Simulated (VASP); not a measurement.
## MgAu: single point with r2SCAN

MgAu:

```
CELL_PARAMETERS angstrom
3.23849 0.00000 0.00000
0.00000 3.23849 0.00000
0.00000 0.00000 3.23849
ATOMIC_POSITIONS crystal
Mg 0.50000 0.50000 0.50000
Au 0.00000 0.00000 0.00000
```

This cell differs from its parent crystal: volume scaled by 0.97.

| Item | Value |
| --- | --- |
| Program | VASP 6.6.1 |
| Task | single point |
| Functional | r2SCAN |
| Potentials or basis | VASP PAW PBE potentials, release 64 (Mg, Au) |
| Cutoff | 520 eV |
| k mesh | 14 × 14 × 14 |
| Occupations | gaussian, width 0.1 eV |
| Spin | no spin polarisation |
| Dipole correction | no |
| Further INCAR settings | ALGO = Normal; EDIFF = 1e-06; NBANDS = 14 |

```
Pressure : 2.5 GPa
```

Levels at points of the mesh, in eV from the Fermi level:
| k point | band 3 | band 4 | band 5 | band 6 | band 7 | band 8 | band 9 | band 10 |
| --- | --- | --- | --- | --- | --- | --- | --- | --- |
| (0.00, 0.00, 0.00) | -6.28 | -4.36 | -4.36 | -4.36 | 5.81 | 5.81 | 5.81 | 9.46 |
| (0.50, 0.00, 0.00) | -5.12 | -5.12 | -4.50 | -4.26 | -2.74 | 7.91 | 9.04 | 9.04 |
| (0.50, 0.50, 0.00) | -5.00 | -5.00 | -3.57 | -1.49 | -1.49 | -0.63 | 4.55 | 12.57 |
| (0.50, 0.50, 0.50) | -6.39 | -3.53 | -3.53 | 1.99 | 1.99 | 1.99 | 2.81 | 5.76 |

Wall time 77 s on 1 thread of Intel(R) Xeon(R) Platinum 8488C (Sapphire Rapids), on a shared host, peak memory 0.19 GiB.

Caveat: the PAW data sets were made with another functional, which shifts forces and pressure a little; spin-orbit coupling is left out, which moves the levels of the heavy elements.
